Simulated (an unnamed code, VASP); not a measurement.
**HfC: VASP beside the unnamed code**

Aim: how closely do two programs agree when they are given the same cell, functional and k mesh? Of the first pair: The structure shown is the end of the unnamed-code relaxation below.

Main program and level: unnamed code; plane waves, with VASP 6.6.1 beside it; PBEsol.

### 1. The starting structure

The structure is trigonal, space group R-3m (No. 166). The conventional cell has a = 3.388 Å, b = 3.388 Å, c = 7.804 Å, α = 90.00°, β = 90.00°, γ = 120.00°. Nearest to C lie 6 Hf at 2.35 Å. Nearest to Hf lie 6 C at 2.35 Å. Farther neighbours are not listed.

As a file:

```cif
data_structure
_symmetry_space_group_name_H-M 'P 1'
_symmetry_Int_Tables_number 1
_cell_length_a 3.2547
_cell_length_b 3.2547
_cell_length_c 3.2547
_cell_angle_alpha 62.729
_cell_angle_beta 62.729
_cell_angle_gamma 62.729
_cell_volume 25.86
loop_
_atom_site_label
_atom_site_type_symbol
_atom_site_fract_x
_atom_site_fract_y
_atom_site_fract_z
_atom_site_occupancy
C1 C 0.00000 0.00000 0.00000 1
Hf2 Hf 0.50000 0.50000 0.50000 1
```

### 2. The unnamed code: relaxation, PBEsol

The unnamed code runs on its PAW soft_1 files.

This run makes the geometry at which the two programs are then compared.

File input.yaml:

```yaml
crystal:
  lattice:
    - [-0.087066686, 2.3086565875, 2.3086565875]
    - [2.3086565875, -0.087066686, 2.3086565875]
    - [2.3086565875, 2.3086565875, -0.087066686]
  atoms:
    - { symbol: C, position: [0.0, 0.0, 0.0] }
    - { symbol: Hf, position: [0.5, 0.5, 0.5] }
  conventional_axes: [[-1, 1, 0], [0, -1, 1], [1, 1, 1]]
kpoints:
  mp_grid: { grid: [16, 16, 16] }
hamiltonian:
  xc: pbesol
  pseudopotentials: { kind: paw, paw: { folder: soft_1 }, xc_functional: pbe }
scf:
  occupations: { method: methfessel_paxton, width: 0.2 }
output:
  forces: true
  stress: true
  eigenvalues: true
relax:
  adjacent_minimum: "off"
  f_tol: 0.001
  max_steps: 60
  cell: { stress_tol: 0.01, fix: [a, b, gamma] }
```

Run with:

```bash
> dft run input.yaml --threads 4 --pin off --max-ram 10240MiB --backend cpu --events-out ev --progress --plain --runs-dir out
```

Numbers of over 12 decimals in the logs are rounded to 6 here.

Log:

```text
Engine: dft, x86_64-unknown-linux-gnu
Pseudopotentials: kind: paw
Pseudopotential: C, paw, valence charge 4, recommended cutoff 420 eV (normal), soft_1/C.paw
Pseudopotential: Hf, paw, valence charge 26, recommended cutoff 420 eV (normal), soft_1/Hf.paw
Functional definition: PBEsol
  exchange = pbesol_x
  correlation = pbesol_c
Crystal: 2 atoms, lattice volume = 26.001 Å³
Basis set: ecut = 420 eV, 525 PW (Γ), exchange–correlation on 48×48×48 points (8 copies of the dense FFT grid, shifted against one another)
Bands: 19, of which v1, the nominal top of the filled ones, is band 15 counted from 1 (14 counted from 0)
Symmetry: 12 space group operations
Space group: R-3m (ITA 166), of the structure as read, at distance tolerance 3.0e-5 Å
k-points: 417 of 4096
Non-local potential: C, projectors of the file, l = 0: 2, l = 1: 2, l = 2: 1
Non-local potential: Hf, projectors of the file, l = 0: 3, l = 1: 2, l = 2: 2, l = 3: 3
PAW form: soft (Blöchl's): semilocal exchange-correlation on the pseudo side does not see the compensation charge
PAW frozen core: C, regenerated for the run's functional, and the local potential with it (the file was generated under x = pbe(κ = 0.804, μ = 0.219515), c = pbe(β = 0.066725))
PAW frozen core: Hf, regenerated for the run's functional, and the local potential with it (the file was generated under x = pbe(κ = 0.804, μ = 0.219515), c = pbe(β = 0.066725))
PAW one-centre angular grid: C, 110 points (default); XC on 64 Gauss nodes
PAW one-centre angular grid: Hf, 590 points (default); XC on 64 Gauss nodes
Initial density: superposition of atomic densities (chi_scale 0.1, normalization cell, long waves kept (reshape's long-wave potential 0.00 eV rms))
Initial wavefunctions: pseudopotential atomic-orbital guess
Functional: x = pbesol(κ = 0.804, μ = 0.123457), c = pbesol(β = 0.046)
SCF iter   1: F=—  HF=-15847.897929 eV  |F-HF|=—  |Δ(HF+E_count)|=         —  Δρ=8.09e-2  dr2=2.39e0  ethr=3.10e-3  ⟨swp⟩=4.6  Hψ=32588  notcnv=0
preconditioner: auto → Kerker (q_TF=auto, 2.794 Å⁻¹)  [metal: Δε(μ)=0.012 eV  Ē_g=17.499 eV  σ=0.200 eV  W_gap=0.05  n_scr=14 (ndim 8)  ℏωp=38.5 eV  f_vac=0.000  D(μ)=0.17/eV (n_scr^D=0)]
SCF iter   2: F=—  HF=-15847.418277 eV  |F-HF|=—  |Δ(HF+E_count)|=   4.80e-1  S|Δr|=    0.00e0  Δρ=3.18e-2  dr2=2.54e-1  ethr=3.10e-3  ⟨swp⟩=2.3  Hψ=14244  notcnv=0
SCF iter   3: F=—  HF=-15847.369296 eV  |F-HF|=—  |Δ(HF+E_count)|=   4.90e-2  S|Δr|=    0.00e0  Δρ=1.43e-2  dr2=3.49e-2  ethr=8.48e-4  ⟨swp⟩=2.0  Hψ=13651  notcnv=0
SCF iter   4: F=—  HF=-15847.360619 eV  |F-HF|=—  |Δ(HF+E_count)|=   8.68e-3  S|Δr|=    0.00e0  Δρ=8.01e-3  dr2=8.21e-3  ethr=1.16e-4  ⟨swp⟩=2.0  Hψ=14074  notcnv=0
SCF iter   5: F=—  HF=-15847.360481 eV  |F-HF|=—  |Δ(HF+E_count)|=   1.38e-4  S|Δr|=    0.00e0  Δρ=1.53e-3  dr2=3.01e-4  ethr=2.74e-5  ⟨swp⟩=2.4  Hψ=13519  notcnv=0
SCF iter   6: F=—  HF=-15847.360409 eV  |F-HF|=—  |Δ(HF+E_count)|=   7.20e-5  S|Δr|=    0.00e0  Δρ=2.08e-4  dr2=1.08e-5  ethr=1.00e-6  ⟨swp⟩=2.7  Hψ=14148  notcnv=0
SCF iter   7: F=—  HF=-15847.360418 eV  |F-HF|=—  |Δ(HF+E_count)|=   8.84e-6  S|Δr|=    0.00e0  Δρ=6.58e-5  dr2=1.01e-6  ethr=3.59e-8  ⟨swp⟩=2.1  Hψ=14310  notcnv=0
SCF iter   8: F=-15847.360417 eV  HF=-15847.360417 eV  |F-HF|=4.47e-9  |Δ(HF+E_count)|=   5.47e-7  S|Δr|=    0.00e0  Δρ=1.38e-5  dr2=3.38e-8  ethr=3.33e-10  ⟨swp⟩=7.4  Hψ=46305  notcnv=0
SCF 1 converged in 8 iterations: F = -15847.360417 eV  dr2 = 3.38e-8
  greatest PAW one-centre occupation: 0.998 electrons in one spin orbital (limit 2), on the Hf atom at site 1 (counted from 0), in its partial waves of l = 0
relax step   1: F+E_penalty+E_count = -15847.36041737 eV  Δ(F+E_penalty+E_count) = +0.000e0 eV  max|allowed force component| = 1.696e-29 eV/Å  Δτ_max = 0.0000 Å  P = -13.555 GPa  Ω = 26.001 Å³  fix = [a, b, gamma]  reactions: a -19.250, b -19.250 GPa  (8 SCF iters, dr2 threshold 1.00e-7 eV, accepted)
[...]
relax step   4: F+E_penalty+E_count = -15847.36150972 eV  Δ(F+E_penalty+E_count) = -1.317e-6 eV  max|allowed force component| = 1.788e-29 eV/Å  Δτ_max = 0.0000 Å  P = -12.500 GPa  Ω = 25.861 Å³  energy of the carried Pulay correction = +1.429e-4 eV  fix = [a, b, gamma]  reactions: a -18.749, b -18.749 GPa  (3 SCF iters, dr2 threshold 8.87e-10 eV, accepted)
[...]
relax step   5: F+E_penalty+E_count = -15847.36136927 eV  Δ(F+E_penalty+E_count) = +1.405e-4 eV  max|allowed force component| = 4.667e-29 eV/Å  Δτ_max = 0.0000 Å  P = -12.506 GPa  Ω = 25.861 Å³  fix = [a, b, gamma]  reactions: a -18.752, b -18.752 GPa  stress off target by 1.31e-2 GPa on what of the cell is left free  SCF on the basis re-selected at this cell (its energy is not comparable with the rows above)  (6 SCF iters)
[...]
relax step   6: F+E_penalty+E_count = -15847.36137018 eV  Δ(F+E_penalty+E_count) = -9.049e-7 eV  max|allowed force component| = 8.415e-30 eV/Å  Δτ_max = 0.0000 Å  P = -12.499 GPa  Ω = 25.860 Å³  energy of the carried Pulay correction = +8.705e-7 eV  fix = [a, b, gamma]  reactions: a -18.749, b -18.749 GPa  (3 SCF iters, dr2 threshold 4.30e-10 eV, accepted)
[...]
relax step   7: F+E_penalty+E_count = -15847.36136909 eV  Δ(F+E_penalty+E_count) = +1.088e-6 eV  max|allowed force component| = 1.735e-29 eV/Å  Δτ_max = 0.0000 Å  P = -12.499 GPa  Ω = 25.860 Å³  fix = [a, b, gamma]  reactions: a -18.749, b -18.749 GPa  stress off target by 3.75e-5 GPa on what of the cell is left free  SCF on the basis re-selected at this cell (its energy is not comparable with the rows above)  (5 SCF iters)
basis re-selected at this cell: Δ(F+E_penalty+E_count) = +1.088e-6 eV, ΔP = +0.000 GPa vs the last step (what re-selecting the basis moved, of the pressure what is left beyond the Pulay correction that the steps carried, after the strain that the cell walked since its last selection, with what the two solves' SCF thresholds leave and, on support functions, any second-order correction that the steps lacked; it is no m [...]
SCF converged after 5 iterations
Stability not checked: this state was not tested for a lower state beside it, because cold or Methfessel-Paxton smearing, or corrected tetrahedra, fill the levels in a way that the test cannot read (fill_not_monotonic; see scf.lower_state_search)
Free energy (F): -15847.361369 eV
Harris-Foulkes:  -15847.361369 eV  (|F-HF|=5.46e-12)
Internal energy: -15847.362409 eV  (E = F + TS)
E sigma→0 (E₀):  -15847.361629 eV
Entropy (-TS):   0.001040 eV (0.520 meV/atom)
Fermi energy:    17.900849 eV
--- Per-component energies (eV) ---
  E_band       = 42.478684
  E_kinetic    = 490.545801
  E_local      = -6311.023291  (includes V_loc(G=0)·N_el)
  E_nonlocal   = 90.852315
  E_hartree    = 3077.355280
  E_xc         = -310.954532
  E_vxc        = -312.068261  (∫ρ·V_xc dr)
  E_paw        = -7672.674950  (= ΣΔE_a)
  E_vpaw       = -70.538543  (= ΣTr[D̂ρ^β])
  E_aug_tail   = 0.000083  (compensation charges beyond the density's cutoff)
  E_ewald      = -5212.735273
  E_core_change = 1.272157  (= ΣΔE_core)
  E_smearing   = 0.001040  (= −TS)
  E_closure    = -0.000000  (closes the sum)
  Σ components = -15847.361369   (vs F -15847.361369, Δ=0.00e0)
--- Forces (eV/Å), atoms counted from 1 ---
  atom   1  C     -0.00000000    -0.00000000    -0.00000000
  atom   2  Hf     0.00000000    -0.00000000     0.00000000
  max |Σ_I F_I| component: 3.44e-29 eV/Å
--- Stress (GPa, compression-positive) ---
      -12.499152       6.249557       6.249557
        6.249557     -12.499152       6.249557
        6.249557       6.249557     -12.499152
  P = ⅓ Tr σ = -12.4992 GPa (-124.992 kbar)
--- Band table (eV; the first three rows and the last of 417) ---
  k-point 0: bands = [... 11 lower, 6.7672, 18.7925, 18.7925, 18.8504, 18.8504, 19.1623, 19.6975, 21.1616]
  k-point 1: bands = [... 11 lower, 6.7666, 17.9681, 18.1928, 18.6392, 19.1809, 19.4578, 19.9214, 21.6172]
  k-point 2: bands = [... 11 lower, 6.7667, 16.9383, 17.4143, 17.8894, 19.5050, 19.8612, 20.2823, 22.6233]
  k-point 416: bands = [... 11 lower, 9.6575, 11.8971, 14.5932, 14.5932, 23.2825, 23.2825, 23.5943, 23.9367]
--- Relaxed structure (5 steps of the walk, 4 accepted, 2 SCFs on fresh bases) ---
  F+E_penalty+E_count = -15847.36136909 eV   max|allowed force component| = 1.735e-29 eV/Å   (the final SCF, on the basis selected at the relaxed cell)
  cell:  # Å, volume = 25.8603 Å³
    - [-0.095255, 2.300468, 2.300468]
    - [2.300468, -0.095255, 2.300468]
    - [2.300468, 2.300468, -0.095255]
  atoms:
    - { symbol: C, position: [0, 0, 0] }
    - { symbol: Hf, position: [0.500000, 0.500000, 0.500000] }
```

Wall time 50 s (4 threads of Intel Xeon at 2.50GHz (Skylake/Cascade Lake), shared host); peak memory 0.54 GiB.

### 3. VASP: single point, PBEsol

The same cell, functional, mesh and smearing now go to VASP, with its own data sets.

Lines of VASP's logs that name or quote its potential files are left out.

File INCAR:

```
SYSTEM = HfC
PREC = Accurate
ENCUT = 600
EDIFF = 1E-06
NELM = 120
ISMEAR = 1
SIGMA = 0.2
LREAL = .FALSE.
ALGO = Normal
GGA = PS
NBANDS = 13
LASPH = .TRUE.
LORBIT = 11
LWAVE = .FALSE.
LCHARG = .FALSE.
ISIF = 2
GGA_COMPAT = .FALSE.
KPAR = 2
```

File POSCAR:

```
HfC
1.0
   -0.0952551279      2.3004681456      2.3004681456
    2.3004681456     -0.0952551279      2.3004681456
    2.3004681456      2.3004681456     -0.0952551279
C Hf
1 1
Direct
    0.0000000000      0.0000000000      0.0000000000
    0.5000000000      0.5000000000      0.5000000000
```

File KPOINTS:

```
Automatic mesh
0
Gamma
16 16 16
0 0 0
```

The projector-augmented-wave data sets are C and Hf_pv (PBE family, release 64).

Run with:

```bash
> mpirun -np 2 vasp_std
```

Log:

```text
[banner, memory and clock lines left out]
running    2 mpi-ranks, on    1 nodes
 distrk:  each k-point on    1 cores,    2 groups
 distr:  one band on    1 cores,    1 groups

 POSCAR found type information on POSCAR C Hf
 POSCAR found :  2 types and       2 ions
|                                                                             |
|               ----> ADVICE to this user running VASP <----                  |
|                                                                             |
|     You enforced a specific xc type in the INCAR file but a different       |
|     [... a line on the potential file left out ...]
|     I HOPE YOU KNOW WHAT YOU ARE DOING!                                     |
|                                                                             |

 LDA part: xc-table for (Slater+PW92), standard interpolation
 POSCAR, INCAR and KPOINTS ok, starting setup
 FFT: planning ... GRIDC
 FFT: planning ... GRID_SOFT
 FFT: planning ... GRID
 WAVECAR not read
 entering main loop
       N       E                     dE             d eps       ncg     rms          rms(c)
DAV:   1     0.241903302206E+02    0.24190E+02   -0.85561E+03 10858   0.118E+03
DAV:   2    -0.231893859553E+02   -0.47380E+02   -0.44341E+02 13659   0.218E+02
DAV:   3    -0.249902446647E+02   -0.18009E+01   -0.17887E+01 13712   0.302E+01
DAV:   4    -0.250012538135E+02   -0.11009E-01   -0.11008E-01 12105   0.281E+00
DAV:   5    -0.250013327077E+02   -0.78894E-04   -0.78891E-04 13756   0.218E-01    0.549E+01
DAV:   6    -0.221700463266E+02    0.28313E+01   -0.12731E+01 12632   0.186E+01    0.395E+01
DAV:   7    -0.220935292504E+02    0.76517E-01   -0.61529E-01 12295   0.546E+00    0.237E+01
DAV:   8    -0.220800733343E+02    0.13456E-01   -0.89355E-02 13222   0.232E+00    0.582E+00
DAV:   9    -0.220722744740E+02    0.77989E-02   -0.34533E-02 12942   0.103E+00    0.197E+00
DAV:  10    -0.220717802983E+02    0.49418E-03   -0.23142E-03 13042   0.342E-01    0.903E-02
DAV:  11    -0.220717715145E+02    0.87838E-05   -0.10836E-04 12662   0.932E-02    0.143E-02
DAV:  12    -0.220717708173E+02    0.69718E-06   -0.51562E-06 13526   0.180E-02
   1 F= -.22071771E+02 E0= -.22072119E+02  d E =0.104399E-02
```

From OUTCAR (step 3):

```text
ion  position               nearest neighbor table
   1  0.000  0.000  0.000-   2 2.35   2 2.35   2 2.35   2 2.35   2 2.35   2 2.35
   2  0.500  0.500  0.500-   1 2.35   1 2.35   1 2.35   1 2.35   1 2.35   1 2.35

  LATTYP: Found a trigonal (rhomboedric) cell.
 ALAT       =     3.2547474429
 COS(alpha) =     0.4582003566

 Subroutine GETGRP returns: Found 12 space group operations
 (whereof 12 operations were pure point group operations)

The static configuration has the point symmetry D_3d.

 Found    417 irreducible k-points:

   k-points           NKPTS =    417   k-points in BZ     NKDIM =    417   number of bands    NBANDS=     13

   dimension x,y,z NGX =    28 NGY =   28 NGZ =   28
   dimension x,y,z NGXF=    56 NGYF=   56 NGZF=   56

   ENCUT  =  600.0 eV  44.10 Ry    6.64 a.u.   6.50  6.50  6.50*2*pi/ulx,y,z

   NELECT =      14.0000    total number of electrons

 k-points in reciprocal lattice and weights: Automatic mesh
   0.00000000  0.00000000  0.00000000       0.000
   0.06250000  0.00000000  0.00000000       0.001
   0.12500000  0.00000000  0.00000000       0.001
   0.18750000 -0.00000000 -0.00000000       0.001
   0.25000000  0.00000000  0.00000000       0.001
   0.31250000  0.00000000 -0.00000000       0.001
   0.37500000 -0.00000000 -0.00000000       0.001
   0.43750000  0.00000000  0.00000000       0.001
   0.50000000  0.00000000  0.00000000       0.001
[...]
-0.43750000  0.50000000  0.43750000       0.001
   0.50000000  0.50000000  0.50000000       0.000

 average (electrostatic) potential at core
       1 -48.1481       2 -35.6534

 E-fermi :   5.6244

 k-point     1 :       0.0000    0.0000    0.0000
  band No.  band energies     occupation
      1     -24.0615      2.00000
      2     -24.0615      2.00000
      3     -24.0230      2.00000
      4      -6.5542      2.00000
      5       6.4852     -0.00000
      6       6.4852     -0.00000
      7       6.6098     -0.00000
      8       6.6098     -0.00000
      9       6.8635     -0.00000
    ...

 k-point     2 :       0.0625    0.0000    0.0000
  band No.  band energies     occupation
      1     -24.0832      2.00000
      2     -24.0629      2.00000
      3     -24.0283      2.00000
      4      -6.4612      2.00000
      5       5.6887      0.48598
      6       5.9086     -0.06195
      7       6.3539     -0.00000
      8       6.9258     -0.00000
      9       7.1921     -0.00000
    ...

 k-point     3 :       0.1250    0.0000    0.0000
  band No.  band energies     occupation
    ...
      3     -24.0380      2.00000
      4      -6.1892      2.00000
      5       4.6567      2.00000
      6       5.1353      2.00294
      7       5.6132      1.09449
      8       7.2554     -0.00000
      9       7.6009     -0.00000
     10       8.0268     -0.00000
     11      10.3747      0.00000
     12      10.4099      0.00000
    ...

  Total       -2.1234270     -2.1234270     -2.1234270      1.0098676      1.0098676      1.0098676
  in kB     -131.5570615   -131.5570615   -131.5570615     62.5664163     62.5664163     62.5664163
  external PRESSURE =    -131.5570615 kB  Pullay stress =       0.0000000 kB

  energy-cutoff  :      600.00
  volume of cell :       25.86
      direct lattice vectors                 reciprocal lattice vectors
    -0.095255128  2.300468146  2.300468146    -0.204292978  0.213117501  0.213117501
     2.300468146 -0.095255128  2.300468146     0.213117501 -0.204292978  0.213117501
     2.300468146  2.300468146 -0.095255128     0.213117501  0.213117501 -0.204292978

 POSITION                                       TOTAL-FORCE (eV/Angst)
 -----------------------------------------------------------------------------------
      0.00000      0.00000      0.00000         0.000000     -0.000000      0.000000
      2.25284      2.25284      2.25284        -0.000000      0.000000     -0.000000
 -----------------------------------------------------------------------------------
    total drift:                                0.000000      0.000000      0.000000

  FREE ENERGIE OF THE ION-ELECTRON SYSTEM (eV)
  ---------------------------------------------------
  free  energy   TOTEN  =       -22.0717708173 eV

  energy  without entropy=      -22.0728148117  energy(sigma->0) =      -22.07211882

 total charge
# of ion       s       p       d       tot
------------------------------------------
    1        0.863   1.479   0.000   2.342
    2        0.305   6.591   1.633   8.528
--------------------------------------------------
tot          1.167   8.070   1.633  10.870

[... 3 further parts left out ...]
```

The run ends at a pressure of -13.16 GPa.

### 4. Comparison

Known differences besides the potentials themselves: the data sets hold 30 valence electrons in the unnamed code (on its PAW soft_1 files) and 14 in VASP; the cutoff is 420 eV in the unnamed code and 600 eV in VASP; the unnamed code makes its cores anew for this functional, VASP keeps those of its PBE data sets; the unnamed code's pressure holds a Pulay correction, VASP's none. Total energies have different zeros and are not compared.

Both answers:

```
      quantity  unnamed   VASP  difference
pressure (GPa)  -12.50  -13.16       +0.66
```

(Continued in part 2 of 2.)

[Lines on the potential files, build, host, timing and source positions are cut from VASP's logs without a mark.]

[Logs are printed without paths, hosts, clocks, repeated set-up lines and the standing remarks that a program may print on its own settings, such as how far it seeks lower states.]

[Hosts, paths, dates, database ids (printed as entryN), source tags and the programs' standing remarks are cut or masked in the printed files.]

[VASP runs that did not converge can be left out without a line of their own.]
